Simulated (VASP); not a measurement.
# Na3Ga (P1) in VASP: notebook

The runs below take Na3Ga through single point, with PBEsol.

All numbers are computed with VASP 6.6.1; they aren't measurements. Logs are shortened: lines on timing, memory, paths and dates and some standing lists are left out, and cuts for length are marked.

## (1) The cell of the first run

The typed cell holds 4 atoms: a = 4.832 Å, b = 4.832 Å, c = 4.832 Å, α = 90.00°, β = 90.00°, γ = 90.00°.

## (2) Single point, PBEsol

INCAR reads:

```
PREC = Accurate
ENCUT = 500
EDIFF = 1E-6
ISMEAR = -1
SIGMA = 0.15
LREAL = F
LASPH = T
NELM = 120
ALGO = Normal
ISIF = 2
LWAVE = F
LCHARG = T
GGA = PS
LELF = T
LVHAR = T
NBANDS = 25
GGA_COMPAT = F
```

KPOINTS reads:

```
regular mesh
0
Gamma
  3 3 3
```

POSCAR reads:

```
Na3Ga
1.0
    4.8319300000      0.0000000000      0.0000000000
    0.0000000000      4.8319300000      0.0000000000
    0.0000000000      0.0000000000      4.8319300000
Na Ga
3 1
Direct
    0.4871800000      0.9921300000      0.5029400000
    0.0155800000      0.4979400000      0.5122100000
    0.5085100000      0.5095300000      0.0144600000
    0.9856700000      0.0022800000      0.0076100000
```

Potentials or basis: VASP PAW PBE potentials, release 64 (Na_pv, Ga_d).

Started as:

```console
$ cat potpaw_PBE.64/Na_pv/POTCAR potpaw_PBE.64/Ga_d/POTCAR > POTCAR
$ mpirun -np 1 vasp_std > vasp.out
```

OUTCAR:

```text
PREC = Accurate
   ENCUT = 500
   EDIFF = 1E-6
   ISMEAR = -1
   LREAL = F
   LASPH = T
   NELM = 120
   ISIF = 2
   GGA = PS

 ion  position               nearest neighbor table
   1  0.487  0.992  0.503-
   2  0.016  0.498  0.512-
   3  0.509  0.510  0.014-
   4  0.986  0.002  0.008-

  LATTYP: Found a simple cubic cell.
 ALAT       =     4.8319300000

  Lattice vectors:

 A1 = (   4.8319300000,   0.0000000000,   0.0000000000)
 A2 = (   0.0000000000,   4.8319300000,   0.0000000000)
 A3 = (   0.0000000000,   0.0000000000,   4.8319300000)

Analysis of symmetry for initial positions (statically):
=====================================================================
 Subroutine PRICEL returns:
 Original cell was already a primitive cell.

 Routine SETGRP: Setting up the symmetry group for a
 simple cubic supercell.

 Subroutine GETGRP returns: Found  1 space group operations
 (whereof  1 operations were pure point group operations)
 out of a pool of 48 trial point group operations.

The static configuration has the point symmetry C_1 .

Analysis of symmetry for dynamics (positions and initial velocities):
=====================================================================
 Subroutine PRICEL returns:
 Original cell was already a primitive cell.

 Routine SETGRP: Setting up the symmetry group for a
 simple cubic supercell.

 Subroutine GETGRP returns: Found  1 space group operations
 (whereof  1 operations were pure point group operations)
 out of a pool of 48 trial point group operations.

The dynamic configuration has the point symmetry C_1 .

 Subroutine INISYM returns: Found  1 space group operations
 (whereof  1 operations are pure point group operations),
 and found     1 'primitive' translations

----------------------------------------------------------------------------------------

                                     Primitive cell

  volume of cell :     112.8137

  direct lattice vectors                    reciprocal lattice vectors
[... 70 lines left out ...]
 SYSTEM =  unknown system
   PREC   = accura    normal or accurate (medium, high low for compatibility)
   ISTART =      0    job   : 0-new  1-cont  2-samecut
   ICHARG =      2    charge: 1-file 2-atom 10-const
   ISPIN  =      1    spin polarized calculation?
   LNONCOLLINEAR =      F non collinear calculations
   LSORBIT =      F    spin-orbit coupling
   LASPH  =      T    aspherical Exc in radial PAW
   ENCUT  =  500.0 eV  36.75 Ry    6.06 a.u.   8.81  8.81  8.81*2*pi/ulx,y,z
   NELM   =    120;   NELMIN=  2; NELMDL= -5     # of ELM steps
   EDIFF  = 0.1E-05   stopping-criterion for ELM
   LREAL  =      F    real-space projection
   EDIFFG = 0.1E-04   stopping-criterion for IOM
   NSW    =      0    number of steps for IOM
   IBRION =     -1    ionic relax: 0-MD 1-quasi-New 2-CG
   NFREE  =      0    steps in history (QN), initial steepest desc. (CG)
   ISIF   =      2    stress and relaxation
   ISYM   =      2    0-nonsym 1-usesym 2-fastsym
   POTIM  = 0.5000    time-step for ionic-motion
   TEBEG  =    0.0;   TEEND  =   0.0 temperature during run
   PSTRESS=    0.0 pullay stress
   NELECT =      34.0000    total number of electrons
   NUPDOWN=      -1.0000    fix difference up-down
   EMIN   =  10.00;   EMAX   =-10.00  energy-range for DOS
   EFERMI =   0.00;   METHOD = LEGACY
   ISMEAR =    -1;   SIGMA  =   0.15  broadening in eV -4-tet -1-fermi 0-gaus
   EFERMI_NEDOS =   21; number of points for ismear=-14 and -15
   IALGO  =     38    algorithm
   IMIX   =      4    mixing-type and parameters
     AMIX     =   0.40;   BMIX     =  1.00
     AMIX_MAG =   1.60;   BMIX_MAG =  1.00
  volume/ion in A,a.u.               =      28.20       190.33
  Fermi-wavevector in a.u.,A,eV,Ry     =   1.097608  2.074178 16.391521  1.204743
  Thomas-Fermi vector in A             =   2.233971
   LORBIT       =      0    0 simple, 1 ext, 2 COOP (PROOUT), +10 PAW based schemes
   GGA     = PS    functional components
   LHFCALC =     F    Hartree Fock is set to
   AEXX    =    0.0000 exact exchange contribution
   IVDW    =     0    specifies the selected vdW correction
   LEPSILON=     F    determine dielectric tensor
   LRPA    =     F    only Hartree local field effects (RPA)
 non-spin polarized calculation
  energy-cutoff  :      500.00
  volume of cell :      112.81
 maximum number of plane-waves:      2897
   NGX = 17   NGY = 17   NGZ = 17

 number of electron      33.9999992 magnetization

 Free energy of the ion-electron system (eV)
  ---------------------------------------------------
  ext. energy  EPLUGINS =         0.00000000
  ---------------------------------------------------
  free energy    TOTEN  =        -7.67051699 eV

  energy without entropy =       -7.62652587  energy(sigma->0) =       -7.64852143

 E-fermi :   1.1808     XC(G=0):  -7.7483

 val. band max:        1.0355992178   @ k =   0.0000   0.0000   0.0000
 cond. band min:       2.0205574111   @ k =   0.0000   0.0000   0.0000
 fundamental gap:      0.9849581933
 Fermi energy:         1.1807548432

 k-point     1 :       0.0000    0.0000    0.0000
  band No.  band energies     occupation
      1     -23.2068      2.00000
      2     -23.2055      2.00000
      3     -23.2001      2.00000
      4     -23.1250      2.00000
      5     -23.1246      2.00000
      6     -23.1231      2.00000
[... 381 lines left out ...]
     24       8.8228      0.00000
     25       8.8689      0.00000

------------------------ aborting loop because EDIFF is reached ----------------------------------------

  FORCE on cell =-STRESS in cart. coord.  units (eV):
  Direction    XX          YY          ZZ          XY          YZ          ZX
  --------------------------------------------------------------------------------------
  -------------------------------------------------------------------------------------
  Total       -0.7597768     -0.7141421     -0.7663007      0.0200667      0.0074293     -0.0148730
  in kB      -10.7903301    -10.1422263    -10.8829816      0.2849874      0.1055113     -0.2112261
  external PRESSURE =     -10.6051793 kB  Pullay stress =       0.0000000 kB

 VOLUME and BASIS-vectors are now :
 -----------------------------------------------------------------------------
  energy-cutoff  :      500.00
  volume of cell :      112.81
      direct lattice vectors                 reciprocal lattice vectors
     4.831930000  0.000000000  0.000000000     0.206956641  0.000000000  0.000000000
     0.000000000  4.831930000  0.000000000     0.000000000  0.206956641  0.000000000
     0.000000000  0.000000000  4.831930000     0.000000000  0.000000000  0.206956641

 POSITION                                       TOTAL-FORCE (eV/Angst)
 -----------------------------------------------------------------------------------
      2.35402      4.79390      2.43017         0.083514      0.094092      0.044034
      0.07528      2.40601      2.47496        -0.154774     -0.021847      0.005619
      2.45708      2.46201      0.06987        -0.003330     -0.068639     -0.055711
      4.76269      0.01102      0.03677         0.074590     -0.003607      0.006058
 -----------------------------------------------------------------------------------
    total drift:                                0.000962     -0.002331      0.000402

  FREE ENERGIE OF THE ION-ELECTRON SYSTEM (eV)
  ---------------------------------------------------
  free  energy   TOTEN  =        -7.6705169861 eV

  energy  without entropy=       -7.6265258699  energy(sigma->0) =       -7.64852143
```

OSZICAR:

```text
N       E                     dE             d eps       ncg     rms          rms(c)
DAV:   1     0.267407113064E+03    0.26741E+03   -0.17973E+04   700   0.165E+03
DAV:   2     0.144962981755E+02   -0.25291E+03   -0.24918E+03   716   0.413E+02
DAV:   3    -0.735370207113E+01   -0.21850E+02   -0.21776E+02   872   0.130E+02
DAV:   4    -0.779259765588E+01   -0.43890E+00   -0.43872E+00   785   0.197E+01
DAV:   5    -0.780368264952E+01   -0.11085E-01   -0.11084E-01   920   0.328E+00    0.118E+00
DAV:   6    -0.770300171156E+01    0.10068E+00   -0.70413E-02   869   0.273E+00    0.617E-01
DAV:   7    -0.767099717266E+01    0.32005E-01   -0.56123E-02   914   0.182E+00    0.193E-01
DAV:   8    -0.767059177126E+01    0.40540E-03   -0.59601E-03   746   0.745E-01    0.556E-02
DAV:   9    -0.767052000838E+01    0.71763E-04   -0.46257E-04   999   0.188E-01    0.109E-02
DAV:  10    -0.767051612660E+01    0.38818E-05   -0.20900E-05   895   0.474E-02    0.456E-03
DAV:  11    -0.767051698608E+01   -0.85948E-06   -0.14584E-06   542   0.147E-02
   1 F= -.76705170E+01 E0= -.76485214E+01  d E =-.439911E-01
```

Run time: 17 s. Hardware: 1 thread of AMD EPYC 9R45 (Zen 5), shared host; peak memory 0.18 GiB.

Results:

- Free energy: -7.6705 eV
- Pressure: -1.1 GPa
- Largest force: 0.156 eV/Å
- Band gap on the k mesh: zero (band 17 reaches 2.41 eV, above the bottom of band 18 at 0.72 eV)

Forces on the atoms (eV/Å):
```
Na   0.084  0.094  0.044
Na  -0.155 -0.022  0.006
Na  -0.003 -0.069 -0.056
Ga   0.075 -0.004  0.006
```

Caveat: the k points lie up to 0.43 Å⁻¹ apart; the PAW data sets were made with another functional, which shifts forces and pressure a little.

## (3) Single point, PBEsol

INCAR reads:

```
PREC     = Accurate       # precision mode
ENCUT    = 500            # plane-wave cutoff, eV
EDIFF    = 1E-6           # SCF threshold, eV
ISMEAR   = -1             # smearing method
SIGMA    = 0.15           # smearing width, eV
LREAL    = F              # projectors in reciprocal space
LASPH    = T              # aspherical terms in the spheres
NELM     = 120            # most SCF steps
ALGO     = Normal         # electronic algorithm
ISIF     = 2              # what is computed and relaxed
LWAVE    = F              # write WAVECAR
LCHARG   = F              # write CHGCAR
GGA      = PS             # functional
NBANDS   = 25             # bands
GGA_COMPAT= F
```

KPOINTS is that of step 2.

POSCAR, as its differences from that of step 2:

```diff
@@ -11,2 +11,2 @@
     0.5085100000      0.5095300000      0.0144600000
-    0.9856700000      0.0022800000      0.0076100000
+    0.9864978266      0.0022800000      0.0076100000
```

Potentials or basis: VASP PAW PBE potentials, release 64 (Na_pv, Ga_d).

Started as:

```console
$ cat potpaw_PBE.64/Na_pv/POTCAR potpaw_PBE.64/Ga_d/POTCAR > POTCAR
$ mpirun -np 1 vasp_std > vasp.out
```

OUTCAR:

```text
PREC = Accurate
   ENCUT = 500
   EDIFF = 1E-6
   ISMEAR = -1
   LREAL = F
   LASPH = T
   NELM = 120
   ISIF = 2
   GGA = PS

 ion  position               nearest neighbor table
   1  0.487  0.992  0.503-
   2  0.016  0.498  0.512-
   3  0.509  0.510  0.014-
   4  0.986  0.002  0.008-

  LATTYP: Found a simple cubic cell.
[... 574 lines left out ...]

  FORCE on cell =-STRESS in cart. coord.  units (eV):
  Direction    XX          YY          ZZ          XY          YZ          ZX
  --------------------------------------------------------------------------------------
  -------------------------------------------------------------------------------------
  Total       -0.7604812     -0.7157222     -0.7661976      0.0193909      0.0074062     -0.0144455
  in kB      -10.8003333    -10.1646672    -10.8815174      0.2753885      0.1051823     -0.2051547
  external PRESSURE =     -10.6155060 kB  Pullay stress =       0.0000000 kB

 VOLUME and BASIS-vectors are now :
 -----------------------------------------------------------------------------
  energy-cutoff  :      500.00
  volume of cell :      112.81
      direct lattice vectors                 reciprocal lattice vectors
     4.831930000  0.000000000  0.000000000     0.206956641  0.000000000  0.000000000
     0.000000000  4.831930000  0.000000000     0.000000000  0.206956641  0.000000000
     0.000000000  0.000000000  4.831930000     0.000000000  0.000000000  0.206956641

 POSITION                                       TOTAL-FORCE (eV/Angst)
 -----------------------------------------------------------------------------------
      2.35402      4.79390      2.43017         0.085167      0.094091      0.044024
      0.07528      2.40601      2.47496        -0.153870     -0.021831      0.005607
      2.45708      2.46201      0.06987        -0.001638     -0.068585     -0.055721
      4.76669      0.01102      0.03677         0.070340     -0.003675      0.006090
 -----------------------------------------------------------------------------------
    total drift:                                0.000536     -0.002332      0.000409

  FREE ENERGIE OF THE ION-ELECTRON SYSTEM (eV)
  ---------------------------------------------------
  free  energy   TOTEN  =        -7.6708078795 eV

  energy  without entropy=       -7.6268205367  energy(sigma->0) =       -7.64881421
```

Run time: 16 s. Hardware: 1 thread of AMD EPYC 9R45 (Zen 5), shared host; peak memory 0.18 GiB.

What came out:

```yaml
Free_energy: -7.6708 eV
Pressure: -1.1 GPa
Largest_force: 0.156 eV/Å
Band_gap_on_the_k_mesh: zero (band 17 reaches 2.41 eV, above the bottom of band 18 at 0.72 eV)
```

Forces in eV/Å, atoms in the order of the input:
```
Na   0.085  0.094  0.044
Na  -0.154 -0.022  0.006
Na  -0.002 -0.069 -0.056
Ga   0.070 -0.004  0.006
```

Caveat: the k points lie up to 0.43 Å⁻¹ apart; the PAW data sets were made with another functional, which shifts forces and pressure a little.
